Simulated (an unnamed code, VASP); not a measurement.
# GeSe: VASP beside the unnamed code, part 2 of 2

Wanted: the spread between two codes on one cell, functional and k mesh. The structure shown is the start of the unnamed-code relaxation below; VASP solves that cell, so the two are compared at the walk's first step.

VASP 6.6.1 and the unnamed code.

So far: Starting point; the unnamed code: relaxation, PBEsol with D3(BJ); VASP: single point, PBEsol with D3(BJ), start cell.

### Step 3. VASP: single point, PBEsol with D3(BJ), start cell (continued)

Level of this step: PBEsol with D3(BJ); plane waves and PAW (Ge_d, Se) (VASP).

Numbers of over 12 decimals in the logs are rounded to 6 here.

OUTCAR, selected parts (step 3):

```text
ion  position               nearest neighbor table
   1  0.114  0.750  0.917-   6 2.53   8 2.55   8 2.55
   2  0.614  0.750  0.583-   5 2.53   7 2.55   7 2.55
   3  0.386  0.250  0.417-   8 2.53   6 2.55   6 2.55
   4  0.886  0.250  0.083-   7 2.53   5 2.55   5 2.55
   5  0.858  0.750  0.511-   2 2.53   4 2.55   4 2.55
   6  0.358  0.750  0.989-   1 2.53   3 2.55   3 2.55
   7  0.642  0.250  0.011-   4 2.53   2 2.55   2 2.55
   8  0.142  0.250  0.489-   3 2.53   1 2.55   1 2.55

  LATTYP: Found a simple orthorhombic cell.
 ALAT       =     3.7497930000
 B/A-ratio  =     1.0593795444
 C/A-ratio  =     2.7422903078

 Subroutine GETGRP returns: Found  8 space group operations
 (whereof  2 operations were pure point group operations)

The static configuration has the point symmetry S_2 .
 The point group associated with its full space group is D_2h.

 Found     75 irreducible k-points:

   k-points           NKPTS =     75   k-points in BZ     NKDIM =     75   number of bands    NBANDS=     49

   dimension x,y,z NGX =    70 NGY =   28 NGZ =   28
   dimension x,y,z NGXF=   140 NGYF=   56 NGZF=   56

   ENCUT  =  410.0 eV  30.13 Ry    5.49 a.u.  16.98  6.19  6.56*2*pi/ulx,y,z

   NELECT =      80.0000    total number of electrons

 k-points in reciprocal lattice and weights: Automatic mesh
   0.00000000  0.00000000  0.00000000       0.004
   0.25000000  0.00000000  0.00000000       0.008
   0.50000000  0.00000000  0.00000000       0.004
   0.00000000  0.12500000  0.00000000       0.008
   0.25000000  0.12500000  0.00000000       0.016
   0.50000000  0.12500000  0.00000000       0.008
   0.00000000  0.25000000  0.00000000       0.008
   0.25000000  0.25000000  0.00000000       0.016
   0.50000000  0.25000000  0.00000000       0.008
[...]
0.25000000  0.50000000  0.50000000       0.008
   0.50000000  0.50000000  0.50000000       0.004

 average (electrostatic) potential at core
       1 -72.8147       2 -72.8147       3 -72.8148       4 -72.8147       5 -52.2140
       6 -52.2140       7 -52.2140       8 -52.2140

 E-fermi :   6.3763

 k-point     1 :       0.0000    0.0000    0.0000
  band No.  band energies     occupation
    ...
     37       4.5824      2.00000
     38       4.6817      2.00000
     39       5.2814      2.00000
     40       5.7979      2.00000
     41       6.1939      2.00000
     42       9.0956      0.00000
     43       9.2178      0.00000
     44       9.3611      0.00000
     45       9.5697      0.00000
     46      10.0611      0.00000
    ...

 k-point     2 :       0.2500    0.0000    0.0000
  band No.  band energies     occupation
    ...
     36       3.7666      2.00000
     37       3.9638      2.00000
     38       4.4369      2.00000
     39       5.4786      2.00000
     40       5.7987      2.00000
     41       7.3310      0.00000
     42       8.7000      0.00000
     43       8.7967      0.00000
     44       9.6797      0.00000
     45      10.0383      0.00000
    ...

 k-point     3 :       0.5000    0.0000    0.0000
  band No.  band energies     occupation
    ...
     36       3.5660      2.00000
     37       4.0625      2.00000
     38       4.0625      2.00000
     39       5.6979      2.00000
     40       5.6979      2.00000
     41       8.5353      0.00000
     42       8.5353      0.00000
     43       8.9607      0.00000
     44       8.9607      0.00000
     45      10.3528      0.00000
    ...

 Edisp (eV)   -2.85209

  Total       4.70535     4.69727     4.60548     0.00000     0.00000     0.00000
  in kB      49.21707    49.13252    48.17248     0.00000     0.00000     0.00000
  external pressure =       48.84 kB  Pullay stress =        0.00 kB

  energy-cutoff  :      410.00
  volume of cell :      153.17
      direct lattice vectors                 reciprocal lattice vectors
    10.283021000  0.000000000  0.000000000     0.097247686  0.000000000  0.000000000
     0.000000000  3.749793000  0.000000000     0.000000000  0.266681387  0.000000000
     0.000000000  0.000000000  3.972454000     0.000000000  0.000000000  0.251733563

 POSITION                                       TOTAL-FORCE (eV/Angst)
 -----------------------------------------------------------------------------------
      1.17096      2.81235      3.64264        -0.107720      0.000000      0.078784
      6.31247      2.81235      2.31604        -0.107720      0.000000     -0.078784
      3.97055      0.93745      1.65641         0.107720      0.000000      0.078784
      9.11206      0.93745      0.32982         0.107720     -0.000000     -0.078784
      8.82500      2.81235      2.02853         0.074155      0.000000      0.066891
      3.68349      2.81235      3.93016         0.074155      0.000000     -0.066891
      6.59953      0.93745      0.04230        -0.074155      0.000000      0.066891
      1.45802      0.93745      1.94393        -0.074155      0.000000     -0.066891
 -----------------------------------------------------------------------------------
    total drift:                               -0.000169      0.000853     -0.000020

  FREE ENERGIE OF THE ION-ELECTRON SYSTEM (eV)
  ---------------------------------------------------
  free  energy   TOTEN  =       -39.3594759251 eV

  energy  without entropy=      -39.3594016884  energy(sigma->0) =      -39.35943881

 total charge
# of ion       s       p       d       tot
------------------------------------------
    1        1.303   0.861  10.054  12.217
    2        1.303   0.861  10.054  12.217
    3        1.303   0.861  10.054  12.217
    4        1.303   0.861  10.054  12.217
    5        1.480   2.329   0.052   3.861
    6        1.480   2.329   0.052   3.861
    7        1.480   2.329   0.052   3.861
    8        1.480   2.329   0.052   3.861
--------------------------------------------------
tot         11.132  12.758  40.422  64.313

[... 3 further parts left out ...]
```

The run ends at a pressure of 4.88 GPa, with forces up to 0.13 eV/Å.

### Step 4. Comparison

Known differences besides the potentials themselves: the data sets hold 120 valence electrons in the unnamed code (on its PAW soft_1 files) and 80 in VASP; the cutoff is 420 eV in the unnamed code and 410 eV in VASP; the unnamed code makes its cores anew for this functional, VASP keeps those of its PBE data sets. Total energies have different zeros and are not compared.

Forces (eV/Å; atoms numbered as in POSCAR):

```csv
atom,"unnamed code x, y, z","VASP x, y, z"
Ge1,"-0.093, 0.000, 0.069","-0.108, 0.000, 0.079"
Ge2,"-0.093, 0.000, -0.069","-0.108, 0.000, -0.079"
Ge3,"0.093, 0.000, 0.069","0.108, 0.000, 0.079"
Ge4,"0.093, 0.000, -0.069","0.108, 0.000, -0.079"
Se5,"0.064, 0.000, 0.058","0.074, 0.000, 0.067"
Se6,"0.064, 0.000, -0.058","0.074, 0.000, -0.067"
Se7,"-0.064, 0.000, 0.058","-0.074, 0.000, 0.067"
Se8,"-0.064, 0.000, -0.058","-0.074, 0.000, -0.067"
```

The forces differ by 8.9 meV/Å r.m.s., which is 13.1 % of the r.m.s. force of 0.068 eV/Å (both taken over all components).

### Step 5. Results

```json
{
  "r.m.s. force difference (single point, PBEsol with D3(BJ), start cell)": "8.9 meV/Å"
}
```

The r.m.s. force difference is 8.9 meV/Å (single point, PBEsol with D3(BJ), start cell), within the 12 meV/Å picked in this series as the mark of a large difference. The data sets hold unlike numbers of valence electrons (120 in the unnamed code and 80 in VASP), so part of the differences may come from the potentials. How closely two codes agree says nothing of how well the functional describes the real material.

Wall times of the underlying runs (PBEsol+D3(BJ), GeSe, 8 atoms, k-mesh 4×8×8), on shared hosts:

| program | run | cutoff | hardware | wall time |
| --- | --- | --- | --- | --- |
| VASP | SCF | 410 eV | 2 MPI ranks of Intel Xeon 6975P-C (Granite Rapids) | not given |
| unnamed code | cell relaxation | 420 eV | 4 threads of Intel Xeon Platinum 8488C (Sapphire Rapids) | 72 s |

[Lines on the potential files, build, host, timing and source positions are cut from VASP's logs without a mark.]

[Logs are printed without paths, hosts, clocks, repeated set-up lines and the standing remarks that a program may print on its own settings, such as how far it seeks lower states.]

[Hosts, paths, dates, database ids (printed as entryN), source tags and the programs' standing remarks are cut or masked in the printed files.]

[VASP runs that did not converge can be left out without a line of their own.]
